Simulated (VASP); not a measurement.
# CrB4 (Immm) in VASP: further runs

The runs below take CrB4 through relaxation of shape and atoms at fixed volume, single point, with PBEsol.

Everything below comes from runs of VASP 6.6.1. Logs are shortened: lines on timing, memory, paths and dates and some standing lists are left out, and cuts for length are marked.

### Step 1. The cell of the first run

It takes space group Immm (No. 71, orthorhombic). Conventional cell: a = 2.762 Å, b = 4.612 Å, c = 5.369 Å, α = 90.00°, β = 90.00°, γ = 90.00°. Cr (site symmetry mmm) has 12 B at 2.05 to 2.14 Å and 2 Cr at 2.76 Å within 2.8 Å. Within 2.2 Å of B (site symmetry m) lie 4 B at 1.69 to 1.80 Å and 3 Cr at 2.05 to 2.14 Å.

### Step 2. Relaxation of shape and atoms at fixed volume, PBEsol (6.84 Å³/atom)

Input file INCAR:

```
SYSTEM = CrB4
PREC = Accurate ; ENCUT = 600
EDIFF = 1E-7 ; ISMEAR = 0
SIGMA = 0.1 ; LREAL = .FALSE.
LASPH = .TRUE. ; NELM = 60
ALGO = Normal ; ISIF = 4
LWAVE = .FALSE. ; LCHARG = .FALSE.
GGA = PS ; IBRION = 2
NSW = 50 ; EDIFFG = -0.01
```

Input file KPOINTS:

```
Automatic mesh
0
G
  14 14 14
  0 0 0
```

Input file POSCAR:

```
CrB4
1.0
   -1.3812321879      2.3059241003      2.6845136765
    1.3812321879     -2.3059241003      2.6845136765
    1.3812321879      2.3059241003     -2.6845136765
Cr B
1 4
Direct
    0.0000000000      0.0000000000      0.0000000000
    0.8527371171      0.6573028528      0.1954342643
    0.1472628829      0.3426971472      0.8045657357
    0.5381314115      0.3426971472      0.1954342643
    0.4618685885      0.6573028528      0.8045657357
```

Potentials or basis: VASP PAW PBE potentials, release 64 (Cr_pv, B).

On the command line:

```
> cat potpaw_PBE.64/Cr_pv/POTCAR potpaw_PBE.64/B/POTCAR > POTCAR
> mpirun -np 1 vasp_std > vasp.out
```

OUTCAR:

```text
SYSTEM = CrB4
   PREC = Accurate
   ENCUT = 600
   EDIFF = 1E-7
   ISMEAR = 0
   LREAL = .FALSE.
   LASPH = .TRUE.
   NELM = 60
   ISIF = 4
   GGA = PS
   IBRION = 2
   NSW = 50
   EDIFFG = -0.01

 ion  position               nearest neighbor table
   1  0.000  0.000  0.000-   2 2.05   3 2.05   4 2.05   5 2.05   5 2.14   2 2.14   4 2.14   5 2.14
                             2 2.14   3 2.14   4 2.14   3 2.14
   2  0.853  0.657  0.195-   4 1.69   3 1.78   3 1.78   5 1.80   1 2.05   1 2.14   1 2.14
   3  0.147  0.343  0.805-   5 1.69   2 1.78   2 1.78   4 1.80   1 2.05   1 2.14   1 2.14
   4  0.538  0.343  0.195-   2 1.69   5 1.78   5 1.78   3 1.80   1 2.05   1 2.14   1 2.14
   5  0.462  0.657  0.805-   3 1.69   4 1.78   4 1.78   2 1.80   1 2.05   1 2.14   1 2.14

  LATTYP: Found a body centered orthorhombic cell.
 ALAT       =     2.7624643758
 B/A-ratio  =     1.6694688413
 C/A-ratio  =     1.9435643768

  Lattice vectors:

 A1 = (  -1.3812321879,   2.3059241003,   2.6845136765)
 A2 = (   1.3812321879,  -2.3059241003,   2.6845136765)
 A3 = (   1.3812321879,   2.3059241003,  -2.6845136765)

Analysis of symmetry for initial positions (statically):
=====================================================================
 Subroutine PRICEL returns:
 Original cell was already a primitive cell.

 Routine SETGRP: Setting up the symmetry group for a
 body centered orthorhombic supercell.

 Subroutine GETGRP returns: Found  8 space group operations
 (whereof  8 operations were pure point group operations)
 out of a pool of  8 trial point group operations.

The static configuration has the point symmetry D_2h.

Analysis of symmetry for dynamics (positions and initial velocities):
=====================================================================
 Subroutine PRICEL returns:
 Original cell was already a primitive cell.

 Routine SETGRP: Setting up the symmetry group for a
 body centered orthorhombic supercell.

 Subroutine GETGRP returns: Found  8 space group operations
 (whereof  8 operations were pure point group operations)
 out of a pool of  8 trial point group operations.

The dynamic configuration has the point symmetry D_2h.

 Subroutine INISYM returns: Found  8 space group operations
 (whereof  8 operations are pure point group operations),
 and found     1 'primitive' translations

----------------------------------------------------------------------------------------

                                     Primitive cell

  volume of cell :      34.2009

  direct lattice vectors                    reciprocal lattice vectors
    -1.381232188  2.305924100  2.684513676     0.000000000  0.216832809  0.186253475
     1.381232188 -2.305924100  2.684513676     0.361995618  0.000000000  0.186253475
     1.381232188  2.305924100 -2.684513676     0.361995618  0.216832809  0.000000000

  length of vectors
     3.798908000  3.798908000  3.798908000     0.285844055  0.407100951  0.421968358

  position of ions in fractional coordinates (direct lattice)
     0.000000000  0.000000000  0.000000000
     0.852737117  0.657302853  0.195434264
     0.147262883  0.342697147  0.804565736
     0.538131411  0.342697147  0.195434264
     0.461868589  0.657302853  0.804565736

  ion indices of the primitive-cell ions
   primitive index   ion index
                 1           1
                 2           2
                 3           3
                 4           4
                 5           5

----------------------------------------------------------------------------------------

 KPOINTS: Automatic mesh

Automatic generation of k-mesh.
 Grid dimensions read from file:
 generate k-points for:   14   14   14

 Generating k-lattice:

  Cartesian coordinates                     Fractional coordinates (reciprocal lattice)
     0.000000000  0.015488058  0.013303820     0.071428571  0.000000000 -0.000000000
     0.025856830  0.000000000  0.013303820     0.000000000  0.071428571 -0.000000000
     0.025856830  0.015488058  0.000000000     0.000000000  0.000000000  0.071428571

  Length of vectors
     0.020417433  0.029078639  0.030140597

  Shift w.r.t. Gamma in fractional coordinates (k-lattice)
     0.000000000  0.000000000  0.000000000

 Subroutine IBZKPT returns following result:
 ===========================================

 Found    428 irreducible k-points:

 Following reciprocal coordinates:
            Coordinates               Weight
  0.000000  0.000000  0.000000      1.000000
  0.071429  0.000000 -0.000000      4.000000
  0.142857  0.000000 -0.000000      4.000000
  0.214286  0.000000 -0.000000      4.000000
  0.285714  0.000000 -0.000000      4.000000
  0.357143  0.000000  0.000000      4.000000
[... 16 lines left out ...]
  0.000000  0.142857  0.000000      4.000000
  0.071429  0.142857 -0.000000      8.000000
 [... further k-points ...]
   k-points           NKPTS =    428   k-points in BZ     NKDIM =    428   number of bands    NBANDS=     16
   number of dos      NEDOS =    301   number of ions     NIONS =      5
   total plane-waves  NPLWV =  27000
   dimension x,y,z NGX =    30 NGY =   30 NGZ =   30
   dimension x,y,z NGXF=    60 NGYF=   60 NGZF=   60
   ions per type =               1   4
   NGX,Y,Z   is equivalent  to a cutoff of  13.13, 13.13, 13.13 a.u.
   NGXF,Y,Z  is equivalent  to a cutoff of  26.26, 26.26, 26.26 a.u.
 SYSTEM =  CrB4
   PREC   = accura    normal or accurate (medium, high low for compatibility)
   ISTART =      0    job   : 0-new  1-cont  2-samecut
   ICHARG =      2    charge: 1-file 2-atom 10-const
   ISPIN  =      1    spin polarized calculation?
   LNONCOLLINEAR =      F non collinear calculations
   LSORBIT =      F    spin-orbit coupling
   LASPH  =      T    aspherical Exc in radial PAW
   ENCUT  =  600.0 eV  44.10 Ry    6.64 a.u.   7.59  7.59  7.59*2*pi/ulx,y,z
   NELM   =     60;   NELMIN=  2; NELMDL= -5     # of ELM steps
   EDIFF  = 0.1E-06   stopping-criterion for ELM
   LREAL  =      F    real-space projection
   EDIFFG = -.1E-01   stopping-criterion for IOM
   NSW    =     50    number of steps for IOM
   IBRION =      2    ionic relax: 0-MD 1-quasi-New 2-CG
   NFREE  =      1    steps in history (QN), initial steepest desc. (CG)
   ISIF   =      4    stress and relaxation
   ISYM   =      2    0-nonsym 1-usesym 2-fastsym
   POTIM  = 0.5000    time-step for ionic-motion
   TEBEG  =    0.0;   TEEND  =   0.0 temperature during run
   PSTRESS=    0.0 pullay stress
   NELECT =      24.0000    total number of electrons
   NUPDOWN=      -1.0000    fix difference up-down
   EMIN   =  10.00;   EMAX   =-10.00  energy-range for DOS
   EFERMI =   0.00;   METHOD = LEGACY
   ISMEAR =     0;   SIGMA  =   0.10  broadening in eV -4-tet -1-fermi 0-gaus
   EFERMI_NEDOS =   21; number of points for ismear=-14 and -15
   IALGO  =     38    algorithm
   IMIX   =      4    mixing-type and parameters
     AMIX     =   0.40;   BMIX     =  1.00
     AMIX_MAG =   1.60;   BMIX_MAG =  1.00
  volume/ion in A,a.u.               =       6.84        46.16
  Fermi-wavevector in a.u.,A,eV,Ry     =   1.454787  2.749149 28.795449  2.116406
  Thomas-Fermi vector in A             =   2.571897
   LORBIT       =      0    0 simple, 1 ext, 2 COOP (PROOUT), +10 PAW based schemes
   GGA     = PS    functional components
   LHFCALC =     F    Hartree Fock is set to
   AEXX    =    0.0000 exact exchange contribution
   IVDW    =     0    specifies the selected vdW correction
   LEPSILON=     F    determine dielectric tensor
   LRPA    =     F    only Hartree local field effects (RPA)
 conjugate gradient relaxation of ions
 non-spin polarized calculation
 Gauss-broadening in eV      SIGMA  =   0.10
  energy-cutoff  :      600.00
  volume of cell :       34.20
 maximum number of plane-waves:      1162
   NGX = 15   NGY = 15   NGZ = 15

--------------------------------------- Ionic step        1  -------------------------------------------

 number of electron      24.0000006 magnetization

 Free energy of the ion-electron system (eV)
  ---------------------------------------------------
  ext. energy  EPLUGINS =         0.00000000
  ---------------------------------------------------
  free energy    TOTEN  =       -40.00266763 eV

  energy without entropy =      -40.00068357  energy(sigma->0) =      -40.00167560

------------------------ aborting loop because EDIFF is reached ----------------------------------------

  FORCE on cell =-STRESS in cart. coord.  units (eV):
  Direction    XX          YY          ZZ          XY          YZ          ZX
  --------------------------------------------------------------------------------------
  -------------------------------------------------------------------------------------
  Total        4.0118565      4.1333781      4.9518978     -0.0000000      0.0000000      0.0000000
  in kB      187.9397582    193.6325689    231.9770067     -0.0000000      0.0000000      0.0000000
  external PRESSURE =     204.5164446 kB  Pullay stress =       0.0000000 kB
[... 180 lines left out ...]
  energy  without entropy=      -40.0026726623  energy(sigma->0) =      -40.00355066

--------------------------------------- Ionic step        6  -------------------------------------------

 number of electron      24.0000005 magnetization

 Free energy of the ion-electron system (eV)
  ---------------------------------------------------
  ext. energy  EPLUGINS =         0.00000000
  ---------------------------------------------------
  free energy    TOTEN  =       -40.00447227 eV

  energy without entropy =      -40.00274085  energy(sigma->0) =      -40.00360656

 E-fermi :   9.5337     XC(G=0): -13.2322

 val. band max:        9.5009520022   @ k =   0.5000  -0.4286   0.2857
 cond. band min:       9.5350296289   @ k =  -0.3571  -0.3571   0.2857
 fundamental gap:      0.0340776267
 Fermi energy:         9.5337201220

 k-point     1 :       0.0000    0.0000    0.0000
  band No.  band energies     occupation
      1     -33.3887      2.00000
      2     -33.3869      2.00000
      3     -33.3103      2.00000
      4      -5.7031      2.00000
      5       0.9932      2.00000
      6       3.4713      2.00000
[... 8 lines left out ...]
     15      14.1561      0.00000
     16      14.3955      0.00000
[... 420 lines left out ...]
  band No.  band energies     occupation
      1     -33.3862      2.00000
      2     -33.3816      2.00000
      3     -33.3624      2.00000
      4      -5.1346      2.00000
      5       0.8507      2.00000
      6       2.9640      2.00000
[... 8 lines left out ...]
     15      13.0080      0.00000
     16      13.6852      0.00000

 [... further k-points ...]

------------------------ aborting loop because EDIFF is reached ----------------------------------------

  FORCE on cell =-STRESS in cart. coord.  units (eV):
  Direction    XX          YY          ZZ          XY          YZ          ZX
  --------------------------------------------------------------------------------------
  -------------------------------------------------------------------------------------
  Total        4.2571064      4.2546361      4.2560887     -0.0000000      0.0000000      0.0000000
  in kB      199.4287560    199.3130289    199.3810781     -0.0000000      0.0000000      0.0000000
  external PRESSURE =     199.3742876 kB  Pullay stress =       0.0000000 kB
[... 20 lines left out ...]
  FREE ENERGIE OF THE ION-ELECTRON SYSTEM (eV)
  ---------------------------------------------------
  free  energy   TOTEN  =       -40.0044722674 eV

  energy  without entropy=      -40.0027408536  energy(sigma->0) =      -40.00360656

 reached required accuracy - stopping structural energy minimisation
```

Run time: 8.9 min. Hardware: 1 thread of Intel Xeon Platinum 8559C (Emerald Rapids), shared host; peak memory 0.4 GiB.

What came out:

```
Free energy               : -40.0045 eV
Energy gained by relaxing : 0.4 meV/atom
Ionic steps               : 6
Pressure after relaxing   : 19.9 GPa
Band gap on the k mesh    : zero (bands 12 and 13 overlap by 0.50 eV)
```

The path:
```csv
step,energy change (eV),largest force (eV/Å),pressure (GPa),volume (Å³)
1,0.0000,0.0444,20.45,34.20
2,-0.0009,0.0334,19.68,34.20
3,-0.0016,0.0379,19.98,34.20
4,-0.0017,0.0324,19.94,34.20
5,-0.0018,0.0190,19.94,34.20
6,-0.0018,0.0008,19.94,34.20
```

Final structure:
```xyz
5
Lattice="-1.3770 2.3054 2.6935 1.3770 -2.3054 2.6935 1.3770 2.3054 -2.6935" Properties=species:S:1:pos:R:3 pbc="T T T"
Cr    1.3770   -2.3054    2.6935
B     0.0000    0.8990    3.5389
B     1.3770    1.4064   -0.8454
B     0.0000    0.8990    1.8481
B     1.3770    1.4064    0.8454
```

Caveat: the PAW data sets were made with another functional, which shifts forces and pressure a little; the run has no spin polarisation. Spin polarisation is off, so any magnetic state and its effect on volume and gap are missing.

### Step 3. Relaxation of shape and atoms at fixed volume, PBEsol (7.06 Å³/atom)

This run uses another cell than the first one, of 7.06 Å³/atom.

Input file INCAR:

```
SYSTEM = CrB4
  PREC = Accurate
  ENCUT = 600
  EDIFF = 1E-6
  ISMEAR = 0
  SIGMA = 0.1
  LREAL = .FALSE.
  LASPH = .TRUE.
  NELM = 60
  ALGO = Normal
  ISIF = 4
  LWAVE = .FALSE.
  LCHARG = .FALSE.
  GGA = PS
  IBRION = 2
  NSW = 50
  EDIFFG = -0.01
```

KPOINTS is that of step 2.

Input file POSCAR:

```
CrB4
1.0
   -1.3999791294      2.3307723470      2.7039570080
    1.3999791294     -2.3307723470      2.7039570080
    1.3999791294      2.3307723470     -2.7039570080
Cr B
1 4
Direct
    0.0000000000      0.0000000000      0.0000000000
    0.8534736226      0.6576399627      0.1958336600
    0.1465263774      0.3423600373      0.8041663400
    0.5381936973      0.3423600373      0.1958336600
    0.4618063027      0.6576399627      0.8041663400
```

Potentials or basis: VASP PAW PBE potentials, release 64 (Cr_pv, B).

On the command line:

```
> cat potpaw_PBE.64/Cr_pv/POTCAR potpaw_PBE.64/B/POTCAR > POTCAR
> mpirun -np 1 vasp_std > vasp.out
```

Run time: 6.3 min. Hardware: 1 thread of Intel Xeon Platinum 8559C (Emerald Rapids), shared host; peak memory 0.42 GiB.

Results (log left out):

| Property | Result |
| --- | --- |
| Free energy | -40.1041 eV |
| Energy gained by relaxing | 0.3 meV/atom |
| Ionic steps | 6 |
| Pressure after relaxing | 9.3 GPa |
| Band gap on the k mesh | zero (bands 12 and 13 overlap by 0.51 eV) |

Step by step:
```tsv
step	energy change (eV)	largest force (eV/Å)	pressure (GPa)	volume (Å³)
1	0.0000	0.0362	9.77	35.29
2	-0.0009	0.0400	9.07	35.29
3	-0.0015	0.0386	9.30	35.29
4	-0.0017	0.0277	9.30	35.29
5	-0.0017	0.0171	9.30	35.29
6	-0.0017	0.0008	9.30	35.29
```

Final structure:
```yaml
crystal:
  lattice:
    - [-1.39576, 2.32995, 2.71309]
    - [1.39576, -2.32995, 2.71309]
    - [1.39576, 2.32995, -2.71309]
  atoms:
    - { symbol: Cr, position: [0.00000, 0.00000, 0.00000] }
    - { symbol: B, position: [0.85270, 0.65728, 0.19542] }
    - { symbol: B, position: [0.14730, 0.34272, 0.80458] }
    - { symbol: B, position: [0.53815, 0.34272, 0.19542] }
    - { symbol: B, position: [0.46185, 0.65728, 0.80458] }
```

Levels at points of the mesh, in eV from the Fermi level:
```
           k point  band 8  band 9  band 10  band 11  band 12  band 13  band 14  band 15  band 16
(0.00, 0.00, 0.00)   -5.23   -4.64    -2.71    -2.47    -0.82     3.42     4.20     4.56     4.67
(0.50, 0.00, 0.00)   -3.65   -3.13    -2.85    -2.21    -0.19     0.24     2.78     3.87     3.98
(0.00, 0.50, 0.00)   -5.28   -4.76    -4.34    -3.74    -2.11     1.64     3.03     3.21     3.55
(0.50, 0.50, 0.00)   -6.21   -4.65    -4.58    -1.95    -0.55     0.84     1.72     2.96     4.65
(0.50, 0.50, 0.50)   -2.42   -2.25    -1.92    -0.76    -0.01     0.05     0.73     2.97     3.15
```

Caveat: the PAW data sets were made with another functional, which shifts forces and pressure a little; the run has no spin polarisation. Spin polarisation is off, so any magnetic state and its effect on volume and gap are missing.

### Step 4. Single point, PBEsol (6.40 Å³/atom)

This run uses another cell than the first one, of 6.40 Å³/atom.

Input file INCAR:

```
PREC = Accurate
ENCUT = 520
EDIFF = 1E-7
ISMEAR = 0
SIGMA = 0.1
LREAL = F
LASPH = T
NELM = 100
ALGO = Normal
ISIF = 2
LWAVE = F
LCHARG = F
GGA = PS
NBANDS = 20
```

Input file KPOINTS:

```
Automatic mesh
0
Gamma
  14 14 14
```

Input file POSCAR:

```
CrB4
1.0
   -1.3386437872      2.2555490212      2.6510312138
    1.3386437872     -2.2555490212      2.6510312138
    1.3386437872      2.2555490212     -2.6510312138
Cr B
1 4
Direct
    0.0000000000      0.0000000000      0.0000000000
    0.8503537703      0.6562991025      0.1940546679
    0.1496462297      0.3437008975      0.8059453321
    0.5377555654      0.3437008975      0.1940546679
    0.4622444346      0.6562991025      0.8059453321
```

On the command line:

```
> cat potpaw_PBE.64/Cr_pv/POTCAR potpaw_PBE.64/B/POTCAR > POTCAR
> mpirun -np 1 vasp_std > vasp.out
```

It took 2.9 min on 1 thread of AMD EPYC 9R45 (Zen 5), shared host; peak memory 0.32 GiB.

The run converged. Its results:

- Free energy: -39.5542 eV
- Pressure: 46.6 GPa
- Largest force: 0.003 eV/Å
- Band gap on the k mesh: zero (bands 12 and 13 overlap by 0.51 eV)

Forces in eV/Å, atoms in the order of the input:
```
Cr   0.000  0.000  0.000
B    0.000 -0.002 -0.003
B    0.000  0.002  0.003
B    0.000 -0.002  0.003
B    0.000  0.002 -0.003
```

Stress tensor (GPa, compression positive):
```
46.57  0.00  0.00
 0.00 46.55  0.00
 0.00  0.00 46.80
```

Levels at points of the mesh, in eV from the Fermi level:
| k point | band 10 | band 11 | band 12 | band 13 | band 14 | band 15 |
| --- | --- | --- | --- | --- | --- | --- |
| (0.00, 0.00, 0.00) | -2.82 | -2.60 | -0.98 | 3.86 | 4.68 | 4.78 |
| (0.50, 0.00, 0.00) | -3.07 | -2.55 | -0.18 | 0.49 | 3.01 | 4.24 |
| (0.00, 0.50, 0.00) | -4.81 | -3.94 | -2.50 | 1.97 | 3.26 | 3.61 |
| (0.50, 0.50, 0.00) | -4.92 | -2.25 | -0.75 | 0.72 | 2.09 | 3.23 |
| (0.50, 0.50, 0.50) | -2.19 | -0.82 | -0.19 | 0.10 | 0.74 | 3.15 |

Caveat: the cell stands under pressure; the PAW data sets were made with another functional, which shifts forces and pressure a little; the run has no spin polarisation. Spin polarisation is off, so any magnetic state and its effect on volume and gap are missing.

[end of part 1 of 2]
